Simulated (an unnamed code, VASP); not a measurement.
# ScHg: VASP beside the unnamed code

One calculation is typed for both programs; each brings its own data sets. How far apart do they land? The cell is taken from a series of runs on this material, whose earlier steps may have relaxed, scaled, displaced or heated it; both programs get it as it stands.

Program: the unnamed code. Level of theory: plane waves, with VASP 6.6.1 beside it; PBEsol. Results are calculated unless marked as measured.

### 1. The starting structure

It takes space group Pm-3m (No. 221, cubic). Conventional cell: a = 3.432 Å, b = 3.432 Å, c = 3.432 Å, α = 90.00°, β = 90.00°, γ = 90.00°. Sc has 8 Hg at 2.97 Å nearest. Nearest to Hg lie 8 Sc at 2.97 Å. Farther neighbours are not listed.

Coordinates:

```xyz
2
Lattice="3.4320 0.0000 0.0000 0.0000 3.4320 0.0000 0.0000 0.0000 3.4320" Properties=species:S:1:pos:R:3 pbc="T T T"
Sc    1.7160    1.7160    1.7160
Hg    0.0000    0.0000    0.0000
```

### 2. VASP: single point, PBEsol

With cell and atoms fixed, the geometry can't cause a difference; cores, projectors, grids and the points listed under the comparison can.

Lines of VASP's logs that name or quote its potential files are left out.

The input, INCAR:

```
  PREC = Accurate
  ENCUT = 520
  EDIFF = 1E-6
  ISMEAR = 1
  SIGMA = 0.2
  LREAL = F
  LASPH = T
  NELM = 80
  ALGO = Fast
  ISIF = 2
  LWAVE = F
  LCHARG = F
  GGA = PS
  NBANDS = 18
```

The input, POSCAR:

```
ScHg
1.0
    3.4319751713      0.0000000000      0.0000000000
    0.0000000000      3.4319751713      0.0000000000
    0.0000000000      0.0000000000      3.4319751713
Sc Hg
1 1
Direct
    0.5000000000      0.5000000000      0.5000000000
    0.0000000000      0.0000000000      0.0000000000
```

The input, KPOINTS:

```
Automatic mesh
0
Gamma
  12 12 12
```

Potentials, in the order of the species: Sc_sv and Hg (PBE family, release 64).

The run is started by

```bash
mpirun -np 1 vasp_std > vasp.out
```

Numbers of over 12 decimals in the logs are rounded to 6 here.

Log:

```text
[banner, memory and clock lines left out]
POSCAR found type information on POSCAR ScHg
 POSCAR found :  2 types and       2 ions
|                                                                             |
|                                                                             |
|     You enforced a specific xc type in the INCAR file but a different       |
|     [... a line on the potential file left out ...]
|     I HOPE YOU KNOW WHAT YOU ARE DOING!                                     |
|                                                                             |

 LDA part: xc-table for (Slater+PW92), standard interpolation
 POSCAR, INCAR and KPOINTS ok, starting setup
 FFT: planning ... GRIDC
 FFT: planning ... GRID_SOFT
 FFT: planning ... GRID
 WAVECAR not read
 entering main loop
N       E                     dE             d eps       ncg     rms          rms(c)
DAV:   1     0.249228932132E+03    0.24923E+03   -0.11923E+04  3080   0.135E+03
DAV:   2     0.171741293169E+01   -0.24751E+03   -0.24177E+03  3080   0.417E+02
DAV:   3    -0.914046167569E+01   -0.10858E+02   -0.10563E+02  4012   0.104E+02
DAV:   4    -0.932425345378E+01   -0.18379E+00   -0.18313E+00  4144   0.134E+01
DAV:   5    -0.932656794941E+01   -0.23145E-02   -0.23143E-02  3914   0.133E+00    0.783E+00
RMM:   6    -0.831837072919E+01    0.10082E+01   -0.13228E+00  3297   0.131E+01    0.308E+00
RMM:   7    -0.825296025014E+01    0.65410E-01   -0.11255E+00  3936   0.786E+00    0.196E+00
RMM:   8    -0.824170486766E+01    0.11255E-01   -0.57838E-02  3438   0.321E+00    0.103E+00
RMM:   9    -0.824231334808E+01   -0.60848E-03   -0.24093E-02  3882   0.115E+00    0.288E-01
RMM:  10    -0.824087198662E+01    0.14414E-02   -0.37938E-03  3572   0.803E-01    0.101E-01
RMM:  11    -0.824101195884E+01   -0.13997E-03   -0.11247E-03  3975   0.258E-01    0.419E-02
RMM:  12    -0.824100719469E+01    0.47642E-05   -0.17806E-04  3744   0.142E-01    0.105E-02
RMM:  13    -0.824100959591E+01   -0.24012E-05   -0.48085E-05  3513   0.565E-02    0.580E-03
RMM:  14    -0.824101001106E+01   -0.41515E-06   -0.41260E-06  3031   0.229E-02
   1 F= -.82410100E+01 E0= -.82401480E+01  d E =-.258591E-02
```

Parts of OUTCAR (step 2):

```text
 ion  position               nearest neighbor table
   1  0.500  0.500  0.500-   2 2.97   2 2.97   2 2.97   2 2.97   2 2.97   2 2.97   2 2.97   2 2.97

   2  0.000  0.000  0.000-   1 2.97   1 2.97   1 2.97   1 2.97   1 2.97   1 2.97   1 2.97   1 2.97

----------------------------------------------------------------------------------------

  volume of cell :      40.4234

  direct lattice vectors                    reciprocal lattice vectors
     3.431975171  0.000000000  0.000000000     0.291377399  0.000000000  0.000000000
     0.000000000  3.431975171  0.000000000     0.000000000  0.291377399  0.000000000
     0.000000000  0.000000000  3.431975171     0.000000000  0.000000000  0.291377399

 Following reciprocal coordinates:
            Coordinates               Weight
  0.000000  0.000000  0.000000      1.000000
  0.083333  0.000000  0.000000      6.000000
  0.166667  0.000000  0.000000      6.000000
  0.250000  0.000000  0.000000      6.000000
  0.333333  0.000000  0.000000      6.000000
  0.416667  0.000000  0.000000      6.000000
  0.500000  0.000000  0.000000      3.000000
  0.083333  0.083333  0.000000     12.000000
  0.166667  0.083333  0.000000     24.000000
  0.250000  0.083333  0.000000     24.000000
  0.333333  0.083333  0.000000     24.000000
  0.416667  0.083333  0.000000     24.000000
  0.500000  0.083333  0.000000     12.000000
  0.166667  0.166667  0.000000     12.000000
  0.250000  0.166667  0.000000     24.000000
  0.333333  0.166667  0.000000     24.000000
  0.416667  0.166667  0.000000     24.000000
  0.500000  0.166667  0.000000     12.000000
  0.250000  0.250000  0.000000     12.000000
  0.333333  0.250000  0.000000     24.000000
  0.416667  0.250000  0.000000     24.000000
  0.500000  0.250000  0.000000     12.000000
  0.333333  0.333333  0.000000     12.000000
  0.416667  0.333333  0.000000     24.000000
 [... further k-points ...]
   k-points           NKPTS =     84   k-points in BZ     NKDIM =     84   number of bands    NBANDS=     18
   number of dos      NEDOS =    301   number of ions     NIONS =      2
[...]
13       5.5282     -0.00000
     14       5.6575     -0.00000
     15       7.1129     -0.00000
     16       8.0911     -0.00000
     17      13.6825      0.00000
     18      15.6733      0.00000

 k-point    14 :       0.1667    0.1667    0.0000
  band No.  band energies     occupation
      1     -45.0115      2.00000
      2     -23.7171      2.00000
      3     -23.7105      2.00000
      4     -23.6742      2.00000
      5      -3.4506      2.00000
      6      -3.1636      2.00000
      7      -3.1239      2.00000
      8      -2.5834      2.00000
      9      -2.5742      2.00000
     10      -2.5017      2.00000
     11       4.8345      0.51068
     12       4.8912      0.17090
     13       5.9246     -0.00000
     14       6.4450     -0.00000
     15       7.2294     -0.00000
     16       9.1384      0.00000
     17       9.5126      0.00000
     18      11.8397      0.00000

 k-point    15 :       0.2500    0.1667    0.0000
  band No.  band energies     occupation
      1     -45.0086      2.00000
      2     -23.7507      2.00000
      3     -23.7100      2.00000
      4     -23.6715      2.00000
      5      -3.3318      2.00000
      6      -3.0692      2.00000
      7      -2.8719      2.00000
      8      -2.6376      2.00000
      9      -2.5142      2.00000
     10      -2.3923      2.00000
     11       4.2382      2.00101
     12       4.8924      0.16537
     13       5.6805     -0.00000
     14       6.2401     -0.00000
     15       7.1734     -0.00000
     16       8.4073     -0.00000
     17      10.1610      0.00000
     18      12.6686      0.00000

 k-point    16 :       0.3333    0.1667    0.0000
  band No.  band energies     occupation
      1     -45.0056      2.00000
      2     -23.7869      2.00000
      3     -23.7068      2.00000
      4     -23.6688      2.00000
      5      -3.2580      2.00000
      6      -2.9991      2.00000
      7      -2.8377      2.00000
      8      -2.6979      2.00000
      9      -2.5195      2.00000
     10      -1.7281      2.00000
     11       3.1851      2.00000
     12       4.9212      0.05534
     13       5.5691     -0.00000
     14       6.0593     -0.00000
     15       7.1238     -0.00000
     16       8.0508     -0.00000
     17      10.9596      0.00000
     18      13.6750      0.00000

 [... further k-points ...]

------------------------ aborting loop because EDIFF is reached ----------------------------------------

  FORCE on cell =-STRESS in cart. coord.  units (eV):
  Direction    XX          YY          ZZ          XY          YZ          ZX
  --------------------------------------------------------------------------------------
  augment    64.58305    64.58305    64.58305    -0.00000    -0.00000    -0.00000
  -------------------------------------------------------------------------------------
  Total        0.7810901      0.7810901      0.7810901      0.0000000      0.0000000     -0.0000000
  in kB       30.9584582     30.9584582     30.9584582      0.0000000      0.0000000     -0.0000000
  external PRESSURE =      30.9584582 kB  Pullay stress =       0.0000000 kB

 VOLUME and BASIS-vectors are now :
 -----------------------------------------------------------------------------
  energy-cutoff  :      520.00
  volume of cell :       40.42
      direct lattice vectors                 reciprocal lattice vectors
     3.431975171  0.000000000  0.000000000     0.291377399  0.000000000  0.000000000
     0.000000000  3.431975171  0.000000000     0.000000000  0.291377399  0.000000000
     0.000000000  0.000000000  3.431975171     0.000000000  0.000000000  0.291377399

 POSITION                                       TOTAL-FORCE (eV/Angst)
 -----------------------------------------------------------------------------------
      1.71599      1.71599      1.71599         0.000000      0.000000      0.000000
      0.00000      0.00000      0.00000         0.000000      0.000000      0.000000
 -----------------------------------------------------------------------------------
    total drift:                                0.000000      0.000000      0.000000

  FREE ENERGIE OF THE ION-ELECTRON SYSTEM (eV)
  ---------------------------------------------------
  free  energy   TOTEN  =        -8.2410100111 eV

  energy  without entropy=       -8.2384240962  energy(sigma->0) =       -8.24014804

[... 8 further parts left out ...]
```

The run ends at a pressure of 3.10 GPa.

### 3. The unnamed code: single point, PBEsol

The unnamed code runs on its PAW soft_1 files.

The same cell, functional, mesh and smearing now go to the unnamed code, which takes its cutoff from its data sets.

The input, input.yaml:

```yaml
crystal:
  lattice:
    - [3.4319751713, 0.0, 0.0]
    - [0.0, 3.4319751713, 0.0]
    - [0.0, 0.0, 3.4319751713]
  atoms:
    - { symbol: Sc, position: [0.5, 0.5, 0.5] }
    - { symbol: Hg, position: [0.0, 0.0, 0.0] }
kpoints:
  mp_grid: { grid: [12, 12, 12] }
hamiltonian:
  xc: pbesol
  pseudopotentials: { kind: paw, paw: { folder: soft_1 }, xc_functional: pbe }
scf:
  occupations: { method: methfessel_paxton, width: 0.2 }
output:
  forces: true
  stress: true
  eigenvalues: true
```

The run is started by

```bash
dft run input.yaml --threads 4 --pin off --max-ram 10240MiB --backend cpu --events-out ev --progress --plain --runs-dir out
```

Log:

```text
Engine: dft, aarch64-unknown-linux-gnu
Pseudopotentials: kind: paw
Pseudopotential: Sc, paw, valence charge 11, recommended cutoff 420 eV (normal), soft_1/Sc.paw
Pseudopotential: Hg, paw, valence charge 20, recommended cutoff 420 eV (normal), soft_1/Hg.paw
Functional definition: PBEsol
  exchange = pbesol_x
  correlation = pbesol_c
Crystal: 2 atoms, lattice volume = 40.423 Å³
Basis set: ecut = 420 eV, 751 PW (Γ), exchange–correlation on 48×48×48 points (8 copies of the dense FFT grid, shifted against one another)
Bands: 20, of which v1, the nominal top of the filled ones, is band 16 counted from 1 (15 counted from 0)
Symmetry: 48 space group operations
Space group: Pm-3m (ITA 221), of the structure as read, at distance tolerance 3.4e-5 Å
k-points: 84 of 1728
Non-local potential: Sc, projectors of the file, l = 0: 3, l = 1: 2, l = 2: 3, l = 3: 1
Non-local potential: Hg, projectors of the file, l = 0: 3, l = 1: 2, l = 2: 2, l = 3: 1
PAW form: soft (Blöchl's): semilocal exchange-correlation on the pseudo side does not see the compensation charge
PAW frozen core: Sc, regenerated for the run's functional, and the local potential with it (the file was generated under x = pbe(κ = 0.804, μ = 0.219515), c = pbe(β = 0.066725))
PAW frozen core: Hg, regenerated for the run's functional, and the local potential with it (the file was generated under x = pbe(κ = 0.804, μ = 0.219515), c = pbe(β = 0.066725))
PAW one-centre angular grid: Sc, 590 points (default); XC on 64 Gauss nodes
PAW one-centre angular grid: Hg, 590 points (default); XC on 64 Gauss nodes
Initial density: superposition of atomic densities (chi_scale 0.1, normalization cell, long waves kept (reshape's long-wave potential 0.00 eV rms))
Initial wavefunctions: pseudopotential atomic-orbital guess
Functional: x = pbesol(κ = 0.804, μ = 0.123457), c = pbesol(β = 0.046)
SCF iter   1: F=—  HF=-15784.586828 eV  |F-HF|=—  |Δ(HF+E_count)|=         —  Δρ=1.18e-1  dr2=9.92e0  ethr=3.10e-3  ⟨swp⟩=4.3  Hψ=6041  notcnv=0
preconditioner: auto → Kerker (q_TF=auto, 2.610 Å⁻¹)  [metal: Δε(μ)=0.022 eV  Ē_g=5.626 eV  σ=0.200 eV  W_gap=0.09  n_scr=18 (ndim 8)  ℏωp=22.6 eV  f_vac=0.000  D(μ)=4.19/eV (n_scr^D=56)]
SCF iter   2: F=—  HF=-15782.568635 eV  |F-HF|=—  |Δ(HF+E_count)|=    2.02e0  S|Δr|=    0.00e0  Δρ=3.05e-2  dr2=5.90e-1  ethr=3.10e-3  ⟨swp⟩=2.3  Hψ=3976  notcnv=0
SCF iter   3: F=—  HF=-15782.434215 eV  |F-HF|=—  |Δ(HF+E_count)|=   1.34e-1  S|Δr|=    0.00e0  Δρ=1.46e-2  dr2=9.07e-2  ethr=1.90e-3  ⟨swp⟩=2.0  Hψ=2676  notcnv=0
SCF iter   4: F=—  HF=-15782.419763 eV  |F-HF|=—  |Δ(HF+E_count)|=   1.45e-2  S|Δr|=    0.00e0  Δρ=3.25e-3  dr2=2.92e-3  ethr=2.93e-4  ⟨swp⟩=2.2  Hψ=2882  notcnv=0
SCF iter   5: F=—  HF=-15782.419419 eV  |F-HF|=—  |Δ(HF+E_count)|=   3.44e-4  S|Δr|=    0.00e0  Δρ=5.37e-4  dr2=7.49e-5  ethr=9.43e-6  ⟨swp⟩=2.1  Hψ=3172  notcnv=0
SCF iter   6: F=—  HF=-15782.419396 eV  |F-HF|=—  |Δ(HF+E_count)|=   2.34e-5  S|Δr|=    0.00e0  Δρ=2.15e-4  dr2=2.71e-5  ethr=2.42e-7  ⟨swp⟩=2.4  Hψ=2697  notcnv=0
SCF iter   7: F=—  HF=-15782.419391 eV  |F-HF|=—  |Δ(HF+E_count)|=   5.04e-6  S|Δr|=    0.00e0  Δρ=2.47e-5  dr2=3.29e-7  ethr=8.74e-8  ⟨swp⟩=2.0  Hψ=2268  notcnv=0
SCF iter   8: F=-15782.419391 eV  HF=-15782.419391 eV  |F-HF|=4.27e-9  |Δ(HF+E_count)|=  2.78e-10  S|Δr|=    0.00e0  Δρ=5.85e-6  dr2=1.35e-8  ethr=3.23e-10  ⟨swp⟩=4.4  Hψ=5745  notcnv=0
SCF 1 converged in 8 iterations: F = -15782.419391 eV  dr2 = 1.35e-8
  greatest PAW one-centre occupation: 1.000 electrons in one spin orbital (limit 2), on the Hg atom at site 1 (counted from 0), in its partial waves of l = 0
SCF converged after 8 iterations
Stability not checked: this state was not tested for a lower state beside it, because cold or Methfessel-Paxton smearing, or corrected tetrahedra, fill the levels in a way that the test cannot read (fill_not_monotonic; see scf.lower_state_search)
Free energy (F): -15782.419391 eV
Harris-Foulkes:  -15782.419391 eV  (|F-HF|=4.27e-9)
Internal energy: -15782.416543 eV  (E = F + TS)
E sigma→0 (E₀):  -15782.418679 eV
Entropy (-TS):   -0.002848 eV (-1.424 meV/atom)
Fermi energy:    15.140742 eV
--- Per-component energies (eV) ---
  E_band       = -507.692093
  E_kinetic    = 783.391991
  E_local      = -3221.760142  (includes V_loc(G=0)·N_el)
  E_nonlocal   = 227.348288
  E_hartree    = 1343.593564
  E_xc         = -296.160616
  E_vxc        = -356.992678  (∫ρ·V_xc dr)
  E_paw        = -10777.920037  (= ΣΔE_a)
  E_vpaw       = -626.862171  (= ΣTr[D̂ρ^β])
  E_aug_tail   = 0.000465  (compensation charges beyond the density's cutoff)
  E_ewald      = -3841.367790
  E_core_change = 0.457735  (= ΣΔE_core)
  E_smearing   = -0.002848  (= −TS)
  E_closure    = -0.000000  (closes the sum)
  Σ components = -15782.419391   (vs F -15782.419391, Δ=0.00e0)
--- Forces (eV/Å), atoms counted from 1 ---
  atom   1  Sc     0.00000000     0.00000000     0.00000000
  atom   2  Hg    -0.00000000    -0.00000000    -0.00000000
  max |Σ_I F_I| component: 5.72e-29 eV/Å
--- Stress (GPa, compression-positive) ---
        2.856150       0.000000       0.000000
       -0.000000       2.856150       0.000000
       -0.000000       0.000000       2.856150
  P = ⅓ Tr σ = 2.8561 GPa (28.561 kbar)
--- Band table (eV; the first three rows and the last of 84) ---
  k-point 0: bands = [... 12 lower, 7.8864, 7.8864, 15.4740, 15.4740, 17.7440, 17.7440, 17.7440, 20.1935]
  k-point 1: bands = [... 12 lower, 7.8700, 7.8924, 15.4392, 15.4464, 17.5090, 17.5090, 17.7264, 19.6420]
  k-point 2: bands = [... 12 lower, 7.8257, 7.9090, 15.2087, 15.3701, 17.0418, 17.0418, 17.6786, 18.6818]
  k-point 83: bands = [... 12 lower, 8.4498, 13.2261, 13.2261, 13.2261, 14.3769, 18.3129, 18.3129, 20.8315]
```

Elapsed: 0.91 s, on 4 threads of Arm Neoverse V2, shared host; peak memory 0.37 GiB.

The column dr2 measures how far the density is from self-consistency, as an energy; F and HF (Harris–Foulkes) agree once it is small.

The run ends at a pressure of 2.86 GPa.

### 4. Comparison

Known differences besides the potentials themselves: the data sets hold 31 valence electrons in the unnamed code (on its PAW soft_1 files) and 23 in VASP; the cutoff is 420 eV in the unnamed code and 520 eV in VASP; the unnamed code makes its cores anew for this functional, VASP keeps those of its PBE data sets. Total energies have different zeros and are not compared.

Both answers:

```csv
quantity,unnamed code,VASP,difference
pressure (GPa),2.86,3.10,-0.24
```

### 5. Results

| Item | Value |
| --- | --- |
| difference in pressure (single point, PBEsol) | -0.24 GPa |

In words: The difference in pressure is -0.24 GPa (single point, PBEsol), within the 1 GPa picked in this series as the mark of a large difference. The data sets hold unlike numbers of valence electrons (31 in the unnamed code and 23 in VASP), so part of the differences may come from the potentials. Such differences can come from data sets, numerical settings and the points named under the comparisons, not from the functional's error against experiment.

[Lines on the potential files, build, host, timing and source positions are cut from VASP's logs without a mark.]

[Logs are printed without paths, hosts, clocks, repeated set-up lines and the standing remarks that a program may print on its own settings, such as how far it seeks lower states.]

[Hosts, paths, dates, database ids (printed as entryN), source tags and the programs' standing remarks are cut or masked in the printed files.]

[VASP runs that did not converge can be left out without a line of their own.]
